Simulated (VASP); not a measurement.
# IrPt (R-3m) in VASP: single point with PBEsol+D3(BJ)

Aim: the single point of IrPt with PBEsol+D3(BJ).

Program: VASP 6.6.1. These are calculated values, not measurements. Logs are shortened: lines on timing, memory, paths and dates and some standing lists are left out, and cuts for length are marked.

### 1 The cell of the first run

Symmetry: R-3m, No. 166, trigonal system. The conventional cell has a = 2.730 Å, b = 2.730 Å, c = 13.191 Å, α = 90.00°, β = 90.00°, γ = 120.00°. Within 3.6 Å of Ir (site symmetry -3m) lie 6 Pt at 2.71 Å and 6 Ir at 2.73 Å. Within 3.6 Å of Pt (site symmetry -3m) lie 6 Ir at 2.71 Å and 6 Pt at 2.73 Å.

### 2 Single point, PBEsol+D3(BJ)

Input file INCAR:

```
PREC     = Accurate       # precision mode
ENCUT    = 500            # plane-wave cutoff, eV
EDIFF    = 1E-6           # SCF threshold, eV
ISMEAR   = 1              # smearing method
SIGMA    = 0.05           # smearing width, eV
LREAL    = F              # projectors in reciprocal space
LASPH    = T              # aspherical terms in the spheres
NELM     = 120            # most SCF steps
ALGO     = Normal         # electronic algorithm
ISIF     = 2              # what is computed and relaxed
LWAVE    = F              # write WAVECAR
LCHARG   = F              # write CHGCAR
GGA      = PS             # functional
IVDW     = 12             # dispersion correction
NBANDS   = 16             # bands
GGA_COMPAT= F
```

Input file KPOINTS:

```
Automatic mesh
0
Gamma
  9 9 9
```

Input file POSCAR:

```
IrPt
1.0
    1.3647583469      0.7879435990      4.3971507834
   -1.3647583469      0.7879435990      4.3971507834
    0.0000000000     -1.5758871979      4.3971507834
Ir Pt
1 1
Direct
    0.0000000000      0.0000000000      0.0000000000
    0.5000000000      0.5000000000      0.5000000000
```

Potentials or basis: VASP PAW PBE potentials, release 64 (Ir, Pt).

Command:

```sh
cat potpaw_PBE.64/Ir/POTCAR potpaw_PBE.64/Pt/POTCAR > POTCAR
mpirun -np 1 vasp_std > vasp.out
```

OUTCAR:

```text
PREC = Accurate
   ENCUT = 500
   EDIFF = 1E-6
   ISMEAR = 1
   LREAL = F
   LASPH = T
   NELM = 120
   ISIF = 2
   GGA = PS
   IVDW = 12
 IVDW          = 12

 ion  position               nearest neighbor table
   1  0.000  0.000  0.000-   2 2.71   2 2.71   2 2.71   2 2.71   2 2.71   2 2.71
   2  0.500  0.500  0.500-   1 2.71   1 2.71   1 2.71   1 2.71   1 2.71   1 2.71

  LATTYP: Found a trigonal (rhomboedric) cell.
 ALAT       =     4.6710122535
 COS(alpha) =     0.8292662022

  Lattice vectors:

 A1 = (   1.3647583469,   0.7879435990,   4.3971507834)
 A2 = (  -1.3647583469,   0.7879435990,   4.3971507834)
 A3 = (   0.0000000000,  -1.5758871979,   4.3971507834)

Analysis of symmetry for initial positions (statically):
=====================================================================
 Subroutine PRICEL returns:
 Original cell was already a primitive cell.

 Routine SETGRP: Setting up the symmetry group for a
 trigonal (rhombohedral) supercell.

 Subroutine GETGRP returns: Found 12 space group operations
 (whereof 12 operations were pure point group operations)
 out of a pool of 12 trial point group operations.

The static configuration has the point symmetry D_3d.

Analysis of symmetry for dynamics (positions and initial velocities):
=====================================================================
 Subroutine PRICEL returns:
 Original cell was already a primitive cell.

 Routine SETGRP: Setting up the symmetry group for a
 trigonal (rhombohedral) supercell.

 Subroutine GETGRP returns: Found 12 space group operations
 (whereof 12 operations were pure point group operations)
 out of a pool of 12 trial point group operations.

The dynamic configuration has the point symmetry D_3d.

 Subroutine INISYM returns: Found 12 space group operations
 (whereof 12 operations are pure point group operations),
 and found     1 'primitive' translations

----------------------------------------------------------------------------------------

                                     Primitive cell

  volume of cell :      28.3709

  direct lattice vectors                    reciprocal lattice vectors
     1.364758347  0.787943599  4.397150783     0.366365226  0.211521062  0.075806664
    -1.364758347  0.787943599  4.397150783    -0.366365226  0.211521062  0.075806664
     0.000000000 -1.575887198  4.397150783     0.000000000 -0.423042124  0.075806664

  length of vectors
     4.671012254  4.671012254  4.671012254     0.429780512  0.429780512  0.429780512

  position of ions in fractional coordinates (direct lattice)
     0.000000000  0.000000000  0.000000000
     0.500000000  0.500000000  0.500000000

  ion indices of the primitive-cell ions
   primitive index   ion index
                 1           1
                 2           2

----------------------------------------------------------------------------------------

 KPOINTS: Automatic mesh

Automatic generation of k-mesh.
 Grid dimensions read from file:
 generate k-points for:    9    9    9

 Generating k-lattice:

  Cartesian coordinates                     Fractional coordinates (reciprocal lattice)
     0.040707247  0.023502340  0.008422963     0.111111111  0.000000000  0.000000000
    -0.040707247  0.023502340  0.008422963     0.000000000  0.111111111  0.000000000
     0.000000000 -0.047004680  0.008422963     0.000000000  0.000000000  0.111111111

  Length of vectors
     0.047753390  0.047753390  0.047753390

  Shift w.r.t. Gamma in fractional coordinates (k-lattice)
     0.000000000  0.000000000  0.000000000

 Subroutine IBZKPT returns following result:
 ===========================================

 Found     85 irreducible k-points:

 Following reciprocal coordinates:
            Coordinates               Weight
  0.000000  0.000000  0.000000      1.000000
  0.111111  0.000000  0.000000      6.000000
  0.222222  0.000000  0.000000      6.000000
  0.333333  0.000000  0.000000      6.000000
  0.444444  0.000000  0.000000      6.000000
  0.111111  0.111111  0.000000      6.000000
[... 16 lines left out ...]
 -0.333333  0.333333  0.000000      6.000000
  0.444444  0.444444  0.000000      6.000000
 [... further k-points ...]
   k-points           NKPTS =     85   k-points in BZ     NKDIM =     85   number of bands    NBANDS=     16
   number of dos      NEDOS =    301   number of ions     NIONS =      2
   total plane-waves  NPLWV =  46656
   dimension x,y,z NGX =    36 NGY =   36 NGZ =   36
   dimension x,y,z NGXF=    72 NGYF=   72 NGZF=   72
   ions per type =               1   1
   NGX,Y,Z   is equivalent  to a cutoff of  12.81, 12.81, 12.81 a.u.
   NGXF,Y,Z  is equivalent  to a cutoff of  25.63, 25.63, 25.63 a.u.
 SYSTEM =  unknown system
   PREC   = accura    normal or accurate (medium, high low for compatibility)
   ISTART =      0    job   : 0-new  1-cont  2-samecut
   ICHARG =      2    charge: 1-file 2-atom 10-const
   ISPIN  =      1    spin polarized calculation?
   LNONCOLLINEAR =      F non collinear calculations
   LSORBIT =      F    spin-orbit coupling
   LASPH  =      T    aspherical Exc in radial PAW
   ENCUT  =  500.0 eV  36.75 Ry    6.06 a.u.   8.52  8.52  8.52*2*pi/ulx,y,z
   NELM   =    120;   NELMIN=  2; NELMDL= -5     # of ELM steps
   EDIFF  = 0.1E-05   stopping-criterion for ELM
   LREAL  =      F    real-space projection
   EDIFFG = 0.1E-04   stopping-criterion for IOM
   NSW    =      0    number of steps for IOM
   IBRION =     -1    ionic relax: 0-MD 1-quasi-New 2-CG
   NFREE  =      0    steps in history (QN), initial steepest desc. (CG)
   ISIF   =      2    stress and relaxation
   ISYM   =      2    0-nonsym 1-usesym 2-fastsym
   POTIM  = 0.5000    time-step for ionic-motion
   TEBEG  =    0.0;   TEEND  =   0.0 temperature during run
   PSTRESS=    0.0 pullay stress
   NELECT =      19.0000    total number of electrons
   NUPDOWN=      -1.0000    fix difference up-down
   EMIN   =  10.00;   EMAX   =-10.00  energy-range for DOS
   EFERMI =   0.00;   METHOD = LEGACY
   ISMEAR =     1;   SIGMA  =   0.05  broadening in eV -4-tet -1-fermi 0-gaus
   EFERMI_NEDOS =   21; number of points for ismear=-14 and -15
   IALGO  =     38    algorithm
   IMIX   =      4    mixing-type and parameters
     AMIX     =   0.40;   BMIX     =  1.00
     AMIX_MAG =   1.60;   BMIX_MAG =  1.00
  volume/ion in A,a.u.               =      14.19        95.73
  Fermi-wavevector in a.u.,A,eV,Ry     =   1.432303  2.706660 27.912237  2.051492
  Thomas-Fermi vector in A             =   2.551945
   LORBIT       =      0    0 simple, 1 ext, 2 COOP (PROOUT), +10 PAW based schemes
   GGA     = PS    functional components
   LHFCALC =     F    Hartree Fock is set to
   AEXX    =    0.0000 exact exchange contribution
   IVDW    =    12    specifies the selected vdW correction
   LEPSILON=     F    determine dielectric tensor
   LRPA    =     F    only Hartree local field effects (RPA)
 non-spin polarized calculation
 Methfessel and Paxton  Order N= 1 SIGMA  =   0.05
  energy-cutoff  :      500.00
  volume of cell :       28.37
 maximum number of plane-waves:       733
 NGX is ok and might be reduce to    36
   NGX = 17   NGY = 17   NGZ = 17

 number of electron      19.0000000 magnetization

 Free energy of the ion-electron system (eV)
  ---------------------------------------------------
  ext. energy  EPLUGINS =         0.00000000
  ---------------------------------------------------
  free energy    TOTEN  =       -16.59134972 eV

  energy without entropy =      -16.59153886  energy(sigma->0) =      -16.59141277

 E-fermi :  11.2656     XC(G=0): -14.0400

 val. band max:       11.2577406620   @ k =  -0.4444   0.3333   0.2222
 cond. band min:      11.2673967120   @ k =   0.4444   0.2222   0.1111
 fundamental gap:      0.0096560500
 Fermi energy:        11.2655799785

 k-point     1 :       0.0000    0.0000    0.0000
  band No.  band energies     occupation
      1       0.1686      2.00000
      2       3.2052      2.00000
      3       6.8727      2.00000
      4       6.8727      2.00000
      5       7.3019      2.00000
      6       7.3019      2.00000
[... 8 lines left out ...]
     15      25.6299      0.00000
     16      30.5507      0.00000

 k-point     2 :       0.1111    0.0000    0.0000
  band No.  band energies     occupation
      1       0.6495      2.00000
      2       3.6245      2.00000
      3       6.5871      2.00000
      4       6.9487      2.00000
      5       7.1727      2.00000
      6       7.5342      2.00000
[... 8 lines left out ...]
     15      26.4269      0.00000
     16      29.2465      0.00000

 k-point     3 :       0.2222    0.0000    0.0000
  band No.  band energies     occupation
      1       1.9453      2.00000
      2       4.5852      2.00000
      3       6.0489      2.00000
      4       6.2294      2.00000
      5       7.5006      2.00000
      6       7.7864      2.00000
[... 8 lines left out ...]
     15      27.2517      0.00000
     16      28.2304      0.00000

 k-point     4 :       0.3333    0.0000    0.0000
  band No.  band energies     occupation
      1       3.4844      2.00000
      2       4.8157      2.00000
      3       5.6529      2.00000
      4       6.0153      2.00000
      5       7.0534      2.00000
      6       7.4812      2.00000
[... 8 lines left out ...]
     15      24.7103      0.00000
     16      28.6388      0.00000

 k-point     5 :       0.4444    0.0000    0.0000
  band No.  band energies     occupation
      1       4.1771      2.00000
      2       4.6472      2.00000
      3       5.4206      2.00000
      4       5.9052      2.00000
      5       7.0138      2.00000
      6       7.6687      2.00000
[... 8 lines left out ...]
     15      24.8182      0.00000
     16      27.4006      0.00000

 k-point     6 :       0.1111    0.1111    0.0000
  band No.  band energies     occupation
      1       0.6895      2.00000
      2       3.6168      2.00000
      3       6.5954      2.00000
      4       6.9849      2.00000
      5       7.1629      2.00000
      6       7.5167      2.00000
[... 8 lines left out ...]
     15      26.4753      0.00000
     16      28.8334      0.00000
[... 267 lines left out ...]
 k-point    21 :       0.4444    0.3333    0.0000
  band No.  band energies     occupation
      1       3.4562      2.00000
      2       3.9771      2.00000
      3       4.4484      2.00000
      4       6.8464      2.00000
      5       7.6817      2.00000
      6       7.9013      2.00000
[... 8 lines left out ...]
     15      22.8362      0.00000
     16      24.3788      0.00000

 k-point    22 :      -0.4444    0.3333   -0.0000
  band No.  band energies     occupation
      1       4.1865      2.00000
      2       4.3158      2.00000
      3       5.0075      2.00000
      4       6.0992      2.00000
      5       7.3937      2.00000
      6       8.3563      2.00000
[... 8 lines left out ...]
     15      22.6663      0.00000
     16      25.7171      0.00000

 k-point    23 :      -0.3333    0.3333    0.0000
  band No.  band energies     occupation
      1       4.6959      2.00000
      2       5.3102      2.00000
      3       5.3843      2.00000
      4       5.8327      2.00000
      5       6.6828      2.00000
      6       7.4509      2.00000
[... 8 lines left out ...]
     15      21.7917      0.00000
     16      24.3760      0.00000

 k-point    24 :       0.4444    0.4444    0.0000
  band No.  band energies     occupation
      1       3.1462      2.00000
      2       3.4656      2.00000
      3       3.9940      2.00000
      4       6.9777      2.00000
      5       7.2976      2.00000
      6       9.8538      2.00000
[... 8 lines left out ...]
     15      22.9903      0.00000
     16      23.1627      0.00000

 [... further k-points ...]

------------------------ aborting loop because EDIFF is reached ----------------------------------------

 Edisp (eV)   -1.50814

 E8    (eV) :    -1.0362

  FORCE on cell =-STRESS in cart. coord.  units (eV):
  Direction    XX          YY          ZZ          XY          YZ          ZX
  --------------------------------------------------------------------------------------
  -------------------------------------------------------------------------------------
  Total       0.03537     0.03537     0.03586    -0.00000     0.00000     0.00000
  in kB       1.99749     1.99749     2.02515    -0.00000     0.00000     0.00000
  external pressure =        2.01 kB  Pullay stress =        0.00 kB

 VOLUME and BASIS-vectors are now :
 -----------------------------------------------------------------------------
  energy-cutoff  :      500.00
  volume of cell :       28.37
      direct lattice vectors                 reciprocal lattice vectors
     1.364758347  0.787943599  4.397150783     0.366365226  0.211521062  0.075806664
    -1.364758347  0.787943599  4.397150783    -0.366365226  0.211521062  0.075806664
     0.000000000 -1.575887198  4.397150783     0.000000000 -0.423042124  0.075806664

 POSITION                                       TOTAL-FORCE (eV/Angst)
 -----------------------------------------------------------------------------------
      0.00000      0.00000      0.00000        -0.000000     -0.000000      0.000000
      0.00000      0.00000      6.59573         0.000000      0.000000     -0.000000
 -----------------------------------------------------------------------------------
    total drift:                                0.000000     -0.000000      0.000000

  FREE ENERGIE OF THE ION-ELECTRON SYSTEM (eV)
  ---------------------------------------------------
  free  energy   TOTEN  =       -18.0994945915 eV

  energy  without entropy=      -18.0996837386  energy(sigma->0) =      -18.09955764
```

It took 2.2 min on 1 thread of Intel Xeon 8481C, shared host; peak memory 0.24 GiB.

Results:

| Item | Value |
| --- | --- |
| Free energy | -18.0995 eV |
| Pressure | 0.2 GPa |
| Band gap on the k mesh | zero (an odd number of electrons rules out a gap without spin polarisation) |
| Dispersion energy per atom | -0.754 eV |

Levels at points of the mesh, in eV from the Fermi level:
| k point | band 7 | band 8 | band 9 | band 10 | band 11 | band 12 | band 13 | band 14 |
| --- | --- | --- | --- | --- | --- | --- | --- | --- |
| (0.00, 0.00, 0.00) | -3.94 | -1.52 | -1.52 | -0.70 | 0.61 | 0.61 | 6.94 | 13.81 |

Caveat: the PAW data sets were made with another functional, which shifts forces and pressure a little; spin-orbit coupling is left out, which moves the levels of the heavy elements.
